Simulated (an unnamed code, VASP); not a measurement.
# Cross-check of C (Diamond) between VASP and the unnamed code

Aim: how closely do two programs agree when they are given the same cell, functional and k mesh? The cell is taken from a series of runs on this material, whose earlier steps may have relaxed, scaled, displaced or heated it; both programs get it as it stands.

Main program and level: unnamed code; plane waves, with VASP 6.6.1 beside it; PBE.

**1. Starting point**

The structure is tetragonal, space group I4_1/amd (No. 141). Conventional cell: a = 2.623 Å, b = 2.623 Å, c = 3.567 Å, α = 90.00°, β = 90.00°, γ = 90.00°. Nearest to C lie 4 C at 1.59 Å.

As a file:

```xyz
2
Lattice="0.0000 1.8547 1.7834 1.8547 0.0000 1.7834 1.8547 1.8547 0.0000" Properties=species:S:1:pos:R:3 pbc="T T T"
C     0.0000    0.0000    0.0000
C     0.9274    0.9274    0.8917
```

**2. VASP: G0W0 gap, PBE**

Quasiparticle shifts depend on high empty states and on the cores, so they are the hardest test of two PAW sets.

Lines of VASP's logs that name or quote its potential files are left out.

The run reads the wave functions of an earlier VASP run, which isn't shown here.

Input file INCAR:

```
SYSTEM = C
PREC = Accurate
ENCUT = 440
ISMEAR = 0
SIGMA = 0.01
LREAL = .FALSE.
GGA = PE
NBANDS = 48
ALGO = EVGW0
NELMGW = 1
ENCUTGW = 140
NOMEGA = 64
PRECFOCK = Fast
NBANDSGW = 16
LWAVE = .FALSE.
LCHARG = .FALSE.
```

Input file POSCAR:

```
C
1.0
    0.0000000000      1.8547048000      1.7833700000
    1.8547048000      0.0000000000      1.7833700000
    1.8547048000      1.8547048000      0.0000000000
C
2
Direct
    0.0000000000      0.0000000000      0.0000000000
    0.2500000000      0.2500000000      0.2500000000
```

Input file KPOINTS:

```
Automatic mesh
0
Gamma
8 8 8
0 0 0
```

Potentials, in the order of the species: C_GW (PBE family, release 64).

Launch:

```bash
> mpirun -np 8 vasp_std
```

Numbers of over 12 decimals in the logs are rounded to 6 here.

Output:

```text
[banner, memory and clock lines left out]
running    8 mpi-ranks, on    1 nodes
 distrk:  each k-point on    8 cores,    1 groups
 distr:  one band on    1 cores,    8 groups

 POSCAR found type information on POSCAR C
 POSCAR found :  1 types and       2 ions
|                                                                             |
|           W    W    AA    RRRRR   N    N  II  N    N   GGGG   !!!           |
|           W    W   A  A   R    R  NN   N  II  NN   N  G    G  !!!           |
|           W    W  A    A  R    R  N N  N  II  N N  N  G       !!!           |
|           W WW W  AAAAAA  RRRRR   N  N N  II  N  N N  G  GGG   !            |
|           WW  WW  A    A  R   R   N   NN  II  N   NN  G    G                |
|           W    W  A    A  R    R  N    N  II  N    N   GGGG   !!!           |
|                                                                             |
|     For optimal performance we recommend to set                             |
|       NCORE = 2 up to number-of-cores-per-socket                            |
|     NCORE specifies how many cores store one orbital (NPAR=cpu/NCORE).      |
|     This setting can greatly improve the performance of VASP for DFT.       |
|     The default, NCORE=1 might be grossly inefficient on modern             |
|     multi-core architectures or massively parallel machines. Do your        |
|     Unfortunately you need to use the default for GW and RPA                |
|     calculations (for HF NCORE is supported but not extensively tested      |
|     yet).                                                                   |
|                                                                             |

|                                                                             |
|           W    W    AA    RRRRR   N    N  II  N    N   GGGG   !!!           |
|           W    W   A  A   R    R  NN   N  II  NN   N  G    G  !!!           |
|           W    W  A    A  R    R  N N  N  II  N N  N  G       !!!           |
|           W WW W  AAAAAA  RRRRR   N  N N  II  N  N N  G  GGG   !            |
|           WW  WW  A    A  R   R   N   NN  II  N   NN  G    G                |
|           W    W  A    A  R    R  N    N  II  N    N   GGGG   !!!           |
|                                                                             |
|     The default for ENCUTGWSOFT is different in this version of VASP.       |
|     please manually set ENCUTGWSOFT =140 in the INCAR file.                 |
|                                                                             |

 LDA part: xc-table for (Slater+PW92), standard interpolation
 found WAVECAR, reading the header
 POSCAR, INCAR and KPOINTS ok, starting setup
 FFT: planning ... GRIDC
 FFT: planning ... GRID_SOFT
 FFT: planning ... GRID
 reading WAVECAR
 the WAVECAR file was read successfully
 initial charge from wavefunction

 The Fermi energy was updated, please check that it is located mid-gap
 values below the HOMO (VB) or above the LUMO (CB) will cause erroneous energies
 E-fermi :  10.5276

 calculate exact exchange contribution
 the WAVEDER file was read successfully
energies w=
    0.000    0.000    0.841    0.000    1.679    0.000    2.514    0.000
    3.344    0.000    4.166    0.000    4.980    0.000    5.785    0.000
    6.579    0.000    7.363    0.000    8.136    0.000    8.898    0.000
    9.650    0.000   10.392    0.000   11.124    0.000   11.849    0.000
   12.565    0.000   13.275    0.000   13.979    0.000   14.680    0.000
   15.378    0.000   16.075    0.000   16.772    0.000   17.472    0.000
   18.175    0.000   18.883    0.000   19.599    0.000   20.325    0.000
   21.063    0.000   21.815    0.000   22.584    0.000   23.372    0.000
   24.183    0.000   25.021    0.000   25.888    0.000   26.790    0.000
   27.732    0.000   28.718    0.000   29.755    0.000   30.850    0.000
   32.013    0.000   33.251    0.000   34.578    0.000   36.005    0.000
   37.550    0.000   39.231    0.000   41.072    0.000   43.100    0.000
   45.352    0.000   47.871    0.000   50.713    0.000   53.947    0.000
   57.667    0.000   61.996    0.000   67.100    0.000   73.211    0.000
   80.661    0.000   89.942    0.000  101.818    0.000  117.541    0.000
  139.311    0.000  171.393    0.000  223.277    0.000  321.211    0.000
 responsefunction array rank=      64
 LDA part: xc-table for (Slater+PW92), standard interpolation

 allocating   8 responsefunctions rank=    64
[...]
performed       8918000 updates of chi_q(r,r)
 total number of BLAS operations        165.86 Gflops
NQ=  16   -0.3750    0.2500    0.0000,
|.........|.........|.........|.........|.........|.........|.........|.........
 performed       9608000 updates of chi_q(r,r)
 total number of BLAS operations        177.55 Gflops
NQ=  17   -0.2500    0.2500    0.0000,
|.........|.........|.........|.........|.........|.........|.........|.........
 performed      10126000 updates of chi_q(r,r)
 total number of BLAS operations        185.94 Gflops
NQ=  18    0.3750    0.3750    0.0000,
|.........|.........|.........|.........|.........|.........|.........|.........
 performed      10482000 updates of chi_q(r,r)
[...]
|.........|.........|.........|.........|.........|.........|.........|.........
 performed      20778000 updates of chi_q(r,r)
 total number of BLAS operations        366.79 Gflops
NQ=  32   -0.2500    0.2500    0.1250,
|.........|.........|.........|.........|.........|.........|.........|.........
 performed      21744000 updates of chi_q(r,r)
 total number of BLAS operations        383.16 Gflops
NQ=  33   -0.1250    0.2500    0.1250,
|.........|.........|.........|.........|.........|.........|.........|.........
 performed      22440000 updates of chi_q(r,r)
 total number of BLAS operations        395.99 Gflops
NQ=  34    0.5000    0.3750    0.1250,
|.........|.........|.........|.........|.........|.........|.........|.........
 performed      23210000 updates of chi_q(r,r)
 total number of BLAS operations        408.47 Gflops
NQ=  35   -0.3750    0.3750    0.1250,
|.........|.........|.........|.........|.........|.........|.........|.........
 performed      24176000 updates of chi_q(r,r)
 total number of BLAS operations        424.83 Gflops
NQ=  36   -0.2500    0.3750    0.1250,
|.........|.........|.........|.........|.........|.........|.........|.........
 performed      24872000 updates of chi_q(r,r)
 total number of BLAS operations        436.11 Gflops
NQ=  37   -0.3750    0.5000    0.1250,
|.........|.........|.........|.........|.........|.........|.........|.........
 performed      25388000 updates of chi_q(r,r)
 total number of BLAS operations        443.40 Gflops
NQ=  38    0.2500    0.0000    0.2500,
|.........|.........|.........|.........|.........|.........|.........|.........
 performed      25904000 updates of chi_q(r,r)
 total number of BLAS operations        452.92 Gflops
NQ=  39    0.3750    0.0000    0.2500,
|.........|.........|.........|.........|.........|.........|.........|.........
 performed      26870000 updates of chi_q(r,r)
 total number of BLAS operations        470.01 Gflops
NQ=  40    0.5000    0.0000    0.2500,
|.........|.........|.........|.........|.........|.........|.........|.........
 performed      27836000 updates of chi_q(r,r)
 total number of BLAS operations        486.37 Gflops
NQ=  41   -0.3750    0.0000    0.2500,
|.........|.........|.........|.........|.........|.........|.........|.........
 performed      28802000 updates of chi_q(r,r)
 total number of BLAS operations        502.73 Gflops
NQ=  42   -0.2500    0.0000    0.2500,
|.........|.........|.........|.........|.........|.........|.........|.........
 performed      29572000 updates of chi_q(r,r)
 total number of BLAS operations        515.21 Gflops
NQ=  43    0.3750    0.1250    0.2500,
|.........|.........|.........|.........|.........|.........|.........|.........
 performed      30342000 updates of chi_q(r,r)
 total number of BLAS operations        529.40 Gflops
NQ=  44    0.5000    0.1250    0.2500,
|.........|.........|.........|.........|.........|.........|.........|.........
 performed      31308000 updates of chi_q(r,r)
 total number of BLAS operations        544.37 Gflops
NQ=  45   -0.3750    0.1250    0.2500,
|.........|.........|.........|.........|.........|.........|.........|.........
 performed      32078000 updates of chi_q(r,r)
 total number of BLAS operations        555.24 Gflops
NQ=  46   -0.3750    0.3750    0.2500,
|.........|.........|.........|.........|.........|.........|.........|.........
 performed      32848000 updates of chi_q(r,r)
 total number of BLAS operations        568.85 Gflops
NQ=  47   -0.2500    0.3750    0.2500,
|.........|.........|.........|.........|.........|.........|.........|.........
 performed      33814000 updates of chi_q(r,r)
 total number of BLAS operations        585.93 Gflops
NQ=  48   -0.1250    0.3750    0.2500,
|.........|.........|.........|.........|.........|.........|.........|.........
 performed      34510000 updates of chi_q(r,r)
 total number of BLAS operations        597.72 Gflops
NQ=  49   -0.2500    0.5000    0.2500,
|.........|.........|.........|.........|.........|.........|.........|.........
 performed      35026000 updates of chi_q(r,r)
 total number of BLAS operations        605.72 Gflops
NQ=  50    0.3750    0.0000    0.3750,
|.........|.........|.........|.........|.........|.........|.........|.........
 performed      35542000 updates of chi_q(r,r)
 total number of BLAS operations        613.72 Gflops
NQ=  51    0.5000    0.0000    0.3750,
|.........|.........|.........|.........|.........|.........|.........|.........
 performed      36508000 updates of chi_q(r,r)
 total number of BLAS operations        628.69 Gflops
NQ=  52   -0.3750    0.0000    0.3750,
|.........|.........|.........|.........|.........|.........|.........|.........
 performed      37278000 updates of chi_q(r,r)
 total number of BLAS operations        642.30 Gflops
NQ=  53    0.5000    0.1250    0.3750,
|.........|.........|.........|.........|.........|.........|.........|.........
 performed      38048000 updates of chi_q(r,r)
 total number of BLAS operations        655.91 Gflops
NQ=  54   -0.3750    0.1250    0.3750,
|.........|.........|.........|.........|.........|.........|.........|.........
 performed      39014000 updates of chi_q(r,r)
 total number of BLAS operations        671.57 Gflops
NQ=  55   -0.2500    0.1250    0.3750,
|.........|.........|.........|.........|.........|.........|.........|.........
 performed      39784000 updates of chi_q(r,r)
 total number of BLAS operations        684.04 Gflops
NQ=  56   -0.1250    0.5000    0.3750,
|.........|.........|.........|.........|.........|.........|.........|.........
 performed      40300000 updates of chi_q(r,r)
 total number of BLAS operations        692.79 Gflops
NQ=  57    0.5000    0.0000    0.5000,
|.........|.........|.........|.........|.........|.........|.........|.........
 performed      40658000 updates of chi_q(r,r)
 total number of BLAS operations        697.38 Gflops
NQ=  58   -0.3750    0.1250    0.5000,
|.........|.........|.........|.........|.........|.........|.........|.........
 performed      41145000 updates of chi_q(r,r)
 total number of BLAS operations        704.26 Gflops
NQ=  59   -0.2500    0.2500    0.5000,
|.........|.........|.........|.........|.........|.........|.........|.........
 performed      41481000 updates of chi_q(r,r)
 total number of BLAS operations        709.47 Gflops
 resolving degeneracies of screened two electron integrals

 calculate QP shifts <psi_nk| G(iteration)W_0 |psi_nk>: iteration 1
 entering main loop
```

Hardware: 8 MPI ranks of Intel Xeon 6975P-C (Granite Rapids), shared host.

Parts of OUTCAR (step 2):

```text
ion  position               nearest neighbor table
   1  0.000  0.000  0.000-   2 1.59   2 1.59   2 1.59   2 1.59
   2  0.250  0.250  0.250-   1 1.59   1 1.59   1 1.59   1 1.59

  LATTYP: Found a body centered tetragonal cell.
 ALAT       =     2.6229486824
 C/A-ratio  =     1.3598207331

 Subroutine GETGRP returns: Found 16 space group operations
 (whereof  8 operations were pure point group operations)

The static configuration has the point symmetry D_2d.
 The point group associated with its full space group is D_4h.

 Found     59 irreducible k-points:

   k-points           NKPTS =     59   k-points in BZ     NKDIM =    512   number of bands    NBANDS=     48

   dimension x,y,z NGX =    18 NGY =   18 NGZ =   18
   dimension x,y,z NGXF=    36 NGYF=   36 NGZF=   36

   ENCUT  =  440.0 eV  32.34 Ry    5.69 a.u.   4.40  4.40  4.49*2*pi/ulx,y,z

   NELECT =       8.0000    total number of electrons

  energy-cutoff  :      440.00
  volume of cell :       12.27
      direct lattice vectors                 reciprocal lattice vectors
     0.000000000  1.854704800  1.783370000    -0.269584680  0.269584680  0.280368067
     1.854704800  0.000000000  1.783370000     0.269584680 -0.269584680  0.280368067
     1.854704800  1.854704800  0.000000000     0.269584680  0.269584680 -0.280368067

 k-points in reciprocal lattice and weights: Automatic mesh
   0.00000000  0.00000000  0.00000000       0.002
   0.12500000  0.00000000  0.00000000       0.016
   0.25000000  0.00000000  0.00000000       0.016
   0.37500000 -0.00000000  0.00000000       0.016
   0.50000000  0.00000000  0.00000000       0.008
   0.12500000  0.12500000  0.00000000       0.004
   0.25000000  0.12500000  0.00000000       0.016
   0.37500000  0.12500000  0.00000000       0.016
   0.50000000  0.12500000  0.00000000       0.016
[...]
-0.37500000  0.12500000  0.50000000       0.008
  -0.25000000  0.25000000  0.50000000       0.004

 E-fermi :  10.5276

 QP shifts <psi_nk| G(iteration)W_0 |psi_nk>: iteration 1
 for sc-GW calculations column KS-energies equals QP-energies in previous step
 and V_xc(KS)=  KS-energies - (<T + V_ion + V_H > + <T+V_H+V_ion>^1  + <V_x>^1)
 k-point   1 :       0.0000    0.0000    0.0000
  band No.  KS-energies  QP-energies   sigma(KS)   V_xc(KS)     V^pw_x(r,r')   Z            occupation Imag(sigma)
      1     -11.7892     -13.2521     -16.4835     -14.5256     -24.9301       0.7472       2.0000       1.3486
      2       8.4833       8.0243     -17.0817     -16.5235     -18.7945       0.8222       2.0000       0.0468
      3       8.4833       8.0243     -17.0817     -16.5235     -18.7945       0.8222       2.0000       0.0468
      4       9.0177       8.5751     -17.0004     -16.4618     -18.6035       0.8218       2.0000       0.0450
      5      13.7399      14.9005     -13.8661     -15.2877      -9.2374       0.8163       0.0000      -0.0730
      6      14.2071      15.3659     -13.8439     -15.2605      -9.1261       0.8180       0.0000      -0.0745
      7      14.2071      15.3659     -13.8439     -15.2605      -9.1261       0.8180       0.0000      -0.0745
      8      20.2027      21.3340     -14.8314     -16.2995      -8.0795       0.7706       0.0000      -0.1557
    ...

 k-point   2 :       0.1250    0.0000    0.0000
  band No.  KS-energies  QP-energies   sigma(KS)   V_xc(KS)     V^pw_x(r,r')   Z            occupation Imag(sigma)
      1     -11.3798     -12.8214     -16.4820     -14.5568     -24.8270       0.7488       2.0000       1.2994
      2       6.3725       5.7347     -16.7722     -15.9876     -19.0447       0.8129       2.0000       0.0601
      3       7.8661       7.3679     -16.9682     -16.3609     -18.8265       0.8204       2.0000       0.0499
      4       8.2818       7.8021     -16.9035     -16.3190     -18.6725       0.8206       2.0000       0.0482
      5      14.5385      15.7231     -13.9827     -15.4380      -9.1423       0.8140       0.0000      -0.0790
      6      14.9666      16.1685     -13.9335     -15.4085      -9.0002       0.8148       0.0000      -0.0803
      7      15.3033      16.4543     -14.0559     -15.4694      -9.1055       0.8143       0.0000      -0.0820
      8      20.7026      21.8791     -14.7119     -16.2450      -7.8315       0.7674       0.0000      -0.1662
    ...

 k-point   3 :       0.2500    0.0000    0.0000
  band No.  KS-energies  QP-energies   sigma(KS)   V_xc(KS)     V^pw_x(r,r')   Z            occupation Imag(sigma)
      1     -10.1667     -11.5448     -16.4940     -14.6589     -24.5294       0.7509       2.0000       1.1457
      2       2.4352       1.4875     -16.6113     -15.4101     -20.2207       0.7890       2.0000       0.1092
      3       6.8022       6.2133     -16.9139     -16.1920     -19.1163       0.8157       2.0000       0.0572
      4       7.3036       6.7421     -16.8775     -16.1895     -18.9868       0.8161       2.0000       0.0553
      5      15.5894      16.7415     -13.9867     -15.4084      -8.7840       0.8103       0.0000      -0.0896
      6      16.1251      17.3799     -13.8249     -15.3712      -8.5074       0.8114       0.0000      -0.0911
      7      16.5159      17.6945     -14.0781     -15.5372      -8.6849       0.8078       0.0000      -0.0948
      8      22.0120      23.2636     -14.2065     -15.8447      -6.9793       0.7640       0.0000      -0.2022
    ...

 k-point   4 :       0.3750   -0.0000    0.0000
  band No.  KS-energies  QP-energies   sigma(KS)   V_xc(KS)     V^pw_x(r,r')   Z            occupation Imag(sigma)
      1      -8.2283      -9.5221     -16.6087     -14.8810     -24.1198       0.7489       2.0000       0.8929
      2      -1.4142      -2.5176     -16.3767     -14.9253     -21.3194       0.7602       2.0000       0.2178
      3       6.0214       5.3619     -16.9323     -16.1204     -19.4106       0.8124       2.0000       0.0632
      4       6.6183       5.9903     -16.9187     -16.1463     -19.2981       0.8131       2.0000       0.0610
      5      15.9460      17.0066     -13.9578     -15.2680      -8.6220       0.8094       0.0000      -0.0935
      6      16.6017      17.8268     -13.5049     -15.0139      -8.0591       0.8119       0.0000      -0.0943
      7      17.2037      18.4089     -13.9197     -15.4158      -8.2873       0.8056       0.0000      -0.1020
      8      23.2329      24.4281     -13.3084     -14.8709      -5.8364       0.7650       0.0000      -0.2410
    ...

[... 4 further parts left out ...]
```

(Part 1 of 2 ends here.)

[Lines on the potential files, build, host, timing and source positions are cut from VASP's logs without a mark.]

[Logs are printed without paths, hosts, clocks, repeated set-up lines and the standing remarks that a program may print on its own settings, such as how far it seeks lower states.]

[Hosts, paths, dates, database ids (printed as entryN), source tags and the programs' standing remarks are cut or masked in the printed files.]

[VASP runs that did not converge can be left out without a line of their own.]
